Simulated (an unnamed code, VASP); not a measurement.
# Cross-check of Te2Mo between VASP and the unnamed code

One calculation is typed for both programs; each brings its own data sets. How far apart do they land? The cell is taken from a series of runs on this material, whose earlier steps may have relaxed, scaled, displaced or heated it; both programs get it as it stands.

Method: plane waves, with VASP 6.6.1 beside it; PBEsol, in the unnamed code.

### 1. Set-up

It takes space group P6_3/mmc (No. 194, hexagonal). The conventional cell has a = 3.494 Å, b = 3.494 Å, c = 14.005 Å, α = 90.00°, β = 90.00°, γ = 120.00°. Te has 3 Mo at 2.71 Å nearest. Mo has 6 Te at 2.71 Å nearest. Farther neighbours and most contacts between anions are not listed.

Structure file:

```
Te Mo
1.0
     3.49432    0.00000    0.00000
    -1.74716    3.02617    0.00000
     0.00000    0.00000   14.00487
Te Mo
4 2
Direct
  0.66667 0.33333 0.37890
  0.33333 0.66667 0.87890
  0.66667 0.33333 0.12110
  0.33333 0.66667 0.62110
  0.66667 0.33333 0.75000
  0.33333 0.66667 0.25000
```

### 2. VASP: dielectric response, PBEsol

The response to a field tests empty states and converges slowly with the mesh.

Lines of VASP's logs that name or quote its potential files are left out.

The input, INCAR:

```
SYSTEM = Te2Mo
PREC = Accurate
ENCUT = 400
EDIFF = 1E-08
NELM = 120
ISMEAR = 0
SIGMA = 0.01
LREAL = .FALSE.
ALGO = Normal
GGA = PS
NBANDS = 32
LASPH = .TRUE.
LORBIT = 11
LWAVE = .FALSE.
LCHARG = .FALSE.
ISIF = 2
LEPSILON = .TRUE.
GGA_COMPAT = .FALSE.
EFERMI = MIDGAP
KPAR = 2
```

The input, POSCAR:

```
Te2Mo
1.0
    3.4943221174      0.0000000000      0.0000000000
   -1.7471610587      3.0261717227      0.0000000000
    0.0000000000      0.0000000000     14.0048746622
Te Mo
4 2
Direct
    0.6666666667      0.3333333333      0.3788969846
    0.3333333333      0.6666666667      0.8788969846
    0.6666666667      0.3333333333      0.1211030154
    0.3333333333      0.6666666667      0.6211030154
    0.6666666667      0.3333333333      0.7500000000
    0.3333333333      0.6666666667      0.2500000000
```

The input, KPOINTS:

```
Automatic mesh
0
Gamma
7 7 2
0 0 0
```

The projector-augmented-wave data sets are Te and Mo_sv (PBE family, release 64).

Command:

```
> mpirun -np 2 vasp_std
```

Numbers of over 12 decimals in the logs are rounded to 6 here.

What it wrote:

```text
[banner, memory and clock lines left out]
running    2 mpi-ranks, on    1 nodes
 distrk:  each k-point on    1 cores,    2 groups
 distr:  one band on    1 cores,    1 groups

 POSCAR found type information on POSCAR TeMo
 POSCAR found :  2 types and       6 ions
|                                                                             |
|               ----> ADVICE to this user running VASP <----                  |
|                                                                             |
|     You enforced a specific xc type in the INCAR file but a different       |
|     [... a line on the potential file left out ...]
|     I HOPE YOU KNOW WHAT YOU ARE DOING!                                     |
|                                                                             |

 LDA part: xc-table for (Slater+PW92), standard interpolation
 POSCAR, INCAR and KPOINTS ok, starting setup
 FFT: planning ... GRIDC
 FFT: planning ... GRID_SOFT
 FFT: planning ... GRID
 WAVECAR not read
 entering main loop
       N       E                     dE             d eps       ncg     rms          rms(c)
DAV:   1     0.326630565537E+03    0.32663E+03   -0.24188E+04  1248   0.118E+03
DAV:   2    -0.231860231880E+02   -0.34982E+03   -0.34157E+03  1320   0.305E+02
DAV:   3    -0.404272136193E+02   -0.17241E+02   -0.17040E+02  1264   0.587E+01
DAV:   4    -0.408430726830E+02   -0.41586E+00   -0.41402E+00  1240   0.924E+00
DAV:   5    -0.408583941193E+02   -0.15321E-01   -0.15314E-01  1344   0.169E+00    0.234E+01
DAV:   6    -0.399201242405E+02    0.93827E+00   -0.84372E+00  1160   0.148E+01    0.907E+00
DAV:   7    -0.398337199058E+02    0.86404E-01   -0.75324E+00  1096   0.115E+01    0.643E+00
DAV:   8    -0.394000141201E+02    0.43371E+00   -0.16128E+00  1208   0.597E+00    0.329E+00
DAV:   9    -0.394000432761E+02   -0.29156E-04   -0.23677E-01  1280   0.217E+00    0.134E+00
DAV:  10    -0.393928161112E+02    0.72272E-02   -0.48552E-02  1232   0.115E+00    0.379E-01
DAV:  11    -0.393929707160E+02   -0.15460E-03   -0.25150E-03  1272   0.244E-01    0.293E-01
DAV:  12    -0.393928930883E+02    0.77628E-04   -0.29184E-04  1240   0.832E-02    0.199E-01
DAV:  13    -0.393928477882E+02    0.45300E-04   -0.12877E-04  1264   0.591E-02    0.941E-02
DAV:  14    -0.393928456027E+02    0.21855E-05   -0.10258E-05  1352   0.128E-02    0.674E-02
DAV:  15    -0.393928437728E+02    0.18299E-05   -0.25664E-06  1200   0.820E-03    0.353E-02
DAV:  16    -0.393928422755E+02    0.14973E-05   -0.33066E-06  1240   0.823E-03    0.175E-02
DAV:  17    -0.393928420444E+02    0.23113E-06   -0.58870E-07  1248   0.334E-03    0.304E-03
DAV:  18    -0.393928420079E+02    0.36463E-07   -0.14540E-07  1368   0.172E-03    0.410E-04
DAV:  19    -0.393928420276E+02   -0.19733E-07   -0.96225E-09   712   0.492E-04    0.100E-03
DAV:  20    -0.393928420336E+02   -0.59854E-08   -0.30095E-09   680   0.242E-04
   1 F= -.39392842E+02 E0= -.39392842E+02  d E =0.000000E+00
 Linear response reoptimize wavefunctions to high precision
DAV:   1    -0.393928420391E+02   -0.54961E-08   -0.52637E-10   704   0.893E-05
DAV:   2    -0.393928420392E+02   -0.55479E-10   -0.18526E-10   664   0.436E-05
 Linear response G [H, r] |phi>, progress :
  Direction:   1
       N       E                     dE             d eps       ncg     rms
RMM:   1    -0.282545575351E+03   -0.28255E+03    0.60257E+02  1756   0.217E+02
RMM:   2    -0.259130680937E+03    0.23415E+02   -0.14789E+02  1645   0.494E+01
RMM:   3    -0.261234575980E+03   -0.21039E+01   -0.14876E+01  1936   0.131E+01
RMM:   4    -0.261398344491E+03   -0.16377E+00   -0.16515E+00  2001   0.327E+00
RMM:   5    -0.261412384704E+03   -0.14040E-01   -0.14067E-01  2057   0.101E+00
RMM:   6    -0.261415446799E+03   -0.30621E-02   -0.18761E-02  2137   0.348E-01
RMM:   7    -0.261415556797E+03   -0.11000E-03   -0.78664E-04  2147   0.821E-02
RMM:   8    -0.261415649529E+03   -0.92732E-04    0.14519E-03  2247   0.293E-02
RMM:   9    -0.261415647646E+03    0.18827E-05   -0.37291E-04  2289   0.126E-02
RMM:  10    -0.261415662344E+03   -0.14698E-04   -0.20991E-05  2199   0.600E-03
RMM:  11    -0.261415649870E+03    0.12474E-04    0.67597E-05  2141   0.372E-03
RMM:  12    -0.261415664498E+03   -0.14628E-04   -0.59321E-05  2100   0.286E-03
RMM:  13    -0.261415633853E+03    0.30645E-04    0.35217E-04  2035   0.243E-03
RMM:  14    -0.261415664031E+03   -0.30177E-04   -0.25624E-05  1964   0.228E-03
RMM:  15    -0.261415646206E+03    0.17825E-04    0.26664E-04  1900   0.219E-03
RMM:  16    -0.261415661038E+03   -0.14832E-04    0.14252E-05  1858   0.216E-03
RMM:  17    -0.261415660172E+03    0.86522E-06    0.11928E-04  1830   0.213E-03
 Linear response G [H, r] |phi>, progress :
  Direction:   2
       N       E                     dE             d eps       ncg     rms
RMM:   1    -0.282930386307E+03   -0.28293E+03    0.48132E+02  1775   0.218E+02
[...]
RMM:  12    -0.270189319293E+03   -0.13550E-06   -0.10620E-04  1885   0.146E-03
RMM:  13    -0.270189319079E+03    0.21377E-06   -0.33698E-04  1797   0.125E-03
RMM:  14    -0.270189318689E+03    0.39071E-06   -0.15868E-04  1738   0.117E-03
RMM:  15    -0.270189318310E+03    0.37845E-06   -0.27211E-04  1692   0.114E-03
RMM:  16    -0.270189318083E+03    0.22729E-06   -0.22148E-04  1704   0.112E-03
[...]
RMM:   4    -0.558143516090E+01   -0.40638E-03   -0.27273E-03  1794   0.829E-02
RMM:   5    -0.558146309689E+01   -0.27936E-04   -0.17249E-04  1816   0.208E-02
RMM:   6    -0.558146605447E+01   -0.29576E-05   -0.17203E-05  1768   0.582E-03
RMM:   7    -0.558146619867E+01   -0.14420E-06    0.65707E-07  1650   0.155E-03
RMM:   8    -0.558146619916E+01   -0.48729E-09    0.74237E-06  1386   0.483E-04
RMM:   9    -0.558146619259E+01    0.65676E-08   -0.96333E-07  1101   0.223E-04
RMM:  10    -0.558146619223E+01    0.36249E-09   -0.15329E-07   955   0.153E-04
RMM:  11    -0.558146618777E+01    0.44585E-08   -0.25473E-06   817   0.138E-04
RMM:  12    -0.558146618954E+01   -0.17640E-08    0.39986E-07   754   0.135E-04
RMM:  13    -0.558146618870E+01    0.83902E-09    0.27147E-07   740   0.134E-04
RMM:  14    -0.558146618873E+01   -0.32676E-10    0.36718E-07   745   0.135E-04
 change of polarisation eV/A/(eV/A) component  3 :     0.000    -0.000    11.163
 dielectric tensor                  component  3 :     0.000    -0.000    14.640
 Linear response to external field, progress :
  Direction:   1
       N       E                     dE             d eps       ncg     rms          rms(c)
RMM:   1    -0.719352353902E+01   -0.71935E+01   -0.45827E+01  4593   0.879E+00
RMM:   2    -0.812377248894E+01   -0.93025E+00   -0.54865E-01  3459   0.165E+00    0.531E+00
RMM:   3    -0.792133277844E+01    0.20244E+00   -0.25789E-01  3383   0.253E+00    0.287E+00
RMM:   4    -0.811335876794E+01   -0.19203E+00   -0.22126E-01  3371   0.249E+00    0.488E-01
RMM:   5    -0.815965319794E+01   -0.46294E-01    0.62350E-03  3430   0.656E-01    0.108E-01
RMM:   6    -0.816649268386E+01   -0.68395E-02   -0.15911E-02  3495   0.183E-01    0.562E-02
RMM:   7    -0.816609505107E+01    0.39763E-03    0.33156E-04  3421   0.730E-02    0.190E-02
RMM:   8    -0.816731290984E+01   -0.12179E-02    0.24908E-04  3603   0.319E-02    0.558E-03
RMM:   9    -0.816763424604E+01   -0.32134E-03   -0.32535E-04  3788   0.914E-03    0.256E-03
RMM:  10    -0.816760166818E+01    0.32578E-04    0.57977E-05  3737   0.279E-03    0.871E-04
RMM:  11    -0.816759110243E+01    0.10566E-04   -0.25297E-05  3765   0.991E-04    0.235E-04
RMM:  12    -0.816759482358E+01   -0.37211E-05   -0.74972E-06  3752   0.356E-04    0.525E-05
RMM:  13    -0.816759354398E+01    0.12796E-05   -0.12650E-06  3260   0.166E-04    0.203E-05
RMM:  14    -0.816759274027E+01    0.80370E-06   -0.35132E-06  1872   0.102E-04    0.578E-06
 change of polarisation eV/A/(eV/A) component  1 :    15.495    -0.318    -0.000
 dielectric tensor                  component  1 :    19.933    -0.389    -0.000
 Linear response to external field, progress :
  Direction:   2
       N       E                     dE             d eps       ncg     rms          rms(c)
RMM:   1    -0.722106248308E+01   -0.72211E+01   -0.46103E+01  4659   0.880E+00
RMM:   2    -0.812725097972E+01   -0.90619E+00   -0.55639E-01  3460   0.165E+00    0.531E+00
RMM:   3    -0.792064074371E+01    0.20661E+00   -0.23611E-01  3347   0.252E+00    0.287E+00
RMM:   4    -0.811229765844E+01   -0.19166E+00   -0.21244E-01  3341   0.251E+00    0.493E-01
RMM:   5    -0.815092707703E+01   -0.38629E-01    0.41262E-02  3430   0.668E-01    0.200E-01
RMM:   6    -0.816775869598E+01   -0.16832E-01   -0.34601E-02  3424   0.239E-01    0.576E-02
RMM:   7    -0.816663197254E+01    0.11267E-02   -0.54945E-03  3738   0.809E-02    0.242E-02
RMM:   8    -0.816674272025E+01   -0.11075E-03    0.30800E-03  3459   0.297E-02    0.117E-02
RMM:   9    -0.816742661685E+01   -0.68390E-03   -0.58385E-04  3507   0.128E-02    0.560E-03
RMM:  10    -0.816765944515E+01   -0.23283E-03   -0.65314E-04  3575   0.590E-03    0.223E-03
RMM:  11    -0.816758803214E+01    0.71413E-04    0.40146E-05  3713   0.225E-03    0.578E-04
RMM:  12    -0.816758322502E+01    0.48071E-05    0.48523E-05  3725   0.765E-04    0.186E-04
RMM:  13    -0.816759489207E+01   -0.11667E-04    0.75901E-06  3786   0.281E-04    0.826E-05
RMM:  14    -0.816759667288E+01   -0.17808E-05   -0.79585E-06  3061   0.153E-04    0.320E-05
RMM:  15    -0.816759423453E+01    0.24384E-05   -0.41279E-06  1952   0.101E-04    0.719E-06
 change of polarisation eV/A/(eV/A) component  2 :    -0.319    15.495    -0.000
 dielectric tensor                  component  2 :    -0.390    19.933    -0.000
 Linear response to external field, progress :
  Direction:   3
       N       E                     dE             d eps       ncg     rms          rms(c)
RMM:   1    -0.503632844285E+01   -0.50363E+01   -0.26973E+01  2204   0.818E+00
RMM:   2    -0.557483414877E+01   -0.53851E+00   -0.29122E-01  1677   0.151E+00    0.856E+00
RMM:   3    -0.424903748063E+01    0.13258E+01   -0.37842E+00  1661   0.490E+00    0.534E+00
RMM:   4    -0.432192392897E+01   -0.72886E-01   -0.87093E-01  1821   0.194E+00    0.270E+00
RMM:   5    -0.438037770661E+01   -0.58454E-01   -0.14204E-01  1559   0.122E+00    0.379E-01
RMM:   6    -0.437617939538E+01    0.41983E-02   -0.25352E-02  1625   0.480E-01    0.195E-01
RMM:   7    -0.438562829708E+01   -0.94489E-02   -0.22828E-03  1728   0.146E-01    0.481E-02
RMM:   8    -0.438463046814E+01    0.99783E-03   -0.28413E-04  1691   0.453E-02    0.180E-02
RMM:   9    -0.438563983940E+01   -0.10094E-02   -0.87039E-05  1688   0.285E-02    0.129E-02
RMM:  10    -0.438559926657E+01    0.40573E-04   -0.57352E-06  1725   0.131E-02    0.360E-03
RMM:  11    -0.438558138133E+01    0.17885E-04    0.22140E-06  1828   0.482E-03    0.282E-03
RMM:  12    -0.438562455024E+01   -0.43169E-04    0.26451E-07  1717   0.212E-03    0.706E-04
RMM:  13    -0.438561955852E+01    0.49917E-05    0.18732E-05  1824   0.768E-04    0.604E-04
RMM:  14    -0.438561465281E+01    0.49057E-05    0.10318E-05  1856   0.302E-04    0.130E-04
RMM:  15    -0.438561519060E+01   -0.53779E-06    0.98011E-07  1671   0.189E-04    0.125E-04
RMM:  16    -0.438561451339E+01    0.67721E-06    0.11138E-06  1062   0.111E-04    0.356E-05
RMM:  17    -0.438561258168E+01    0.19317E-05    0.11610E-05   962   0.109E-04    0.197E-05
RMM:  18    -0.438561319813E+01   -0.61646E-06    0.21303E-06   722   0.103E-04    0.138E-05
RMM:  19    -0.438561290654E+01    0.29159E-06    0.67121E-06   693   0.104E-04    0.110E-05
RMM:  20    -0.438561325118E+01   -0.34464E-06    0.24158E-06   613   0.102E-04    0.283E-06
 change of polarisation eV/A/(eV/A) component  3 :     0.000    -0.000     8.383
 dielectric tensor                  component  3 :     0.000    -0.000    11.243
 Born effective charges drift removed
```

Hardware: 2 MPI ranks of Intel Xeon Platinum 8488C (Sapphire Rapids), shared host.

From OUTCAR (step 2):

```text
ion  position               nearest neighbor table
   1  0.667  0.333  0.379-   6 2.71   6 2.71   6 2.71   3 3.61
   2  0.333  0.667  0.879-   5 2.71   5 2.71   5 2.71   4 3.61
   3  0.667  0.333  0.121-   6 2.71   6 2.71   6 2.71   1 3.61
   4  0.333  0.667  0.621-   5 2.71   5 2.71   5 2.71   2 3.61
   5  0.667  0.333  0.750-   2 2.71   4 2.71   2 2.71   4 2.71   2 2.71   4 2.71
   6  0.333  0.667  0.250-   1 2.71   3 2.71   1 2.71   3 2.71   1 2.71   3 2.71

  LATTYP: Found a hexagonal cell.
 ALAT       =     3.4943221174
 C/A-ratio  =     4.0078945763

 Subroutine GETGRP returns: Found 24 space group operations
 (whereof 12 operations were pure point group operations)

The static configuration has the point symmetry D_3d.
 The point group associated with its full space group is D_6h.

 Found     16 irreducible k-points:

   k-points           NKPTS =     16   k-points in BZ     NKDIM =     16   number of bands    NBANDS=     32

   dimension x,y,z NGX =    24 NGY =   24 NGZ =   96
   dimension x,y,z NGXF=    48 NGYF=   48 NGZF=  192

   ENCUT  =  400.0 eV  29.40 Ry    5.42 a.u.   5.70  5.70 22.84*2*pi/ulx,y,z

   NELECT =      52.0000    total number of electrons

 k-points in reciprocal lattice and weights: Automatic mesh
   0.00000000  0.00000000  0.00000000       0.010
   0.14285714  0.00000000  0.00000000       0.061
   0.28571429  0.00000000  0.00000000       0.061
   0.42857143  0.00000000  0.00000000       0.061
   0.14285714  0.14285714  0.00000000       0.061
   0.28571429  0.14285714  0.00000000       0.122
   0.42857143  0.14285714  0.00000000       0.061
   0.28571429  0.28571429  0.00000000       0.061
   0.00000000  0.00000000  0.50000000       0.010
[...]
0.42857143  0.14285714  0.50000000       0.061
   0.28571429  0.28571429  0.50000000       0.061

 average (electrostatic) potential at core
       1 -85.8873       2 -85.8873       3 -85.8873       4 -85.8873       5 -73.1244
       6 -73.1244

  Total       -0.0797829     -0.0797829      0.0249978      0.0000000     -0.0000000      0.0000000
  in kB       -0.8631468     -0.8631468      0.2704435      0.0000000     -0.0000000      0.0000000
  external PRESSURE =      -0.4852833 kB  Pullay stress =       0.0000000 kB

  energy-cutoff  :      400.00
  volume of cell :      148.09
      direct lattice vectors                 reciprocal lattice vectors
     3.494322117  0.000000000  0.000000000     0.286178539  0.165225257  0.000000000
    -1.747161059  3.026171723  0.000000000     0.000000000  0.330450514  0.000000000
     0.000000000  0.000000000 14.004874662     0.000000000  0.000000000  0.071403709

 POSITION                                       TOTAL-FORCE (eV/Angst)
 -----------------------------------------------------------------------------------
      1.74716      1.00872      5.30640        -0.000000     -0.000000      0.031358
     -0.00000      2.01745     12.30884        -0.000000      0.000000      0.031358
      1.74716      1.00872      1.69603        -0.000000     -0.000000     -0.031358
     -0.00000      2.01745      8.69847        -0.000000      0.000000     -0.031358
      1.74716      1.00872     10.50366         0.000000      0.000000      0.000000
     -0.00000      2.01745      3.50122        -0.000000     -0.000000      0.000000
 -----------------------------------------------------------------------------------
    total drift:                               -0.000000      0.000000     -0.000000

 MACROSCOPIC STATIC DIELECTRIC TENSOR (including local field effects in DFT)
 ------------------------------------------------------
          19.932925     0.000000     0.000000
           0.000000    19.932925     0.000000
           0.000000     0.000000    11.243265
 ------------------------------------------------------

 PIEZOELECTRIC TENSOR (including local field effects)  for field in x, y, z        (C/m^2)
          XX          YY          ZZ          XY          YZ          ZX
  --------------------------------------------------------------------------------
  x     0.00000     0.00000     0.00000     0.00000     0.00000     0.00000
  y     0.00000     0.00000     0.00000     0.00000     0.00000     0.00000
  z     0.00000     0.00000     0.00000     0.00000     0.00000     0.00000

 BORN EFFECTIVE CHARGES (including local field effects) (in |e|, cummulative output)
 ---------------------------------------------------------------------------------
 ion    1
    1     1.62761     0.00000     0.00000
    2     0.00000     1.62761    -0.00000
    3    -0.00000     0.00000     0.86909
 ion    2
    1     1.62761     0.00000     0.00000
    2     0.00000     1.62761     0.00000
    3     0.00000    -0.00000     0.86909
 ion    3
    1     1.62761     0.00000     0.00000
    2     0.00000     1.62761    -0.00000
    3     0.00000    -0.00000     0.86909
 ion    4
    1     1.62761     0.00000     0.00000
    2     0.00000     1.62761     0.00000
    3    -0.00000     0.00000     0.86909
 ion    5
    1    -3.25522     0.00000     0.00000
    2     0.00000    -3.25522    -0.00000
    3     0.00000    -0.00000    -1.73818
 ion    6
    1    -3.25522     0.00000     0.00000
    2     0.00000    -3.25522     0.00000
    3     0.00000    -0.00000    -1.73818
```

This run has no spin polarisation, so a moment on Mo, if there is one, isn't seen.

(Continued in part 2 of 2.)

[Lines on the potential files, build, host, timing and source positions are cut from VASP's logs without a mark.]

[Logs are printed without paths, hosts, clocks, repeated set-up lines and the standing remarks that a program may print on its own settings, such as how far it seeks lower states.]

[Hosts, paths, dates, database ids (printed as entryN), source tags and the programs' standing remarks are cut or masked in the printed files.]

[VASP runs that did not converge can be left out without a line of their own.]
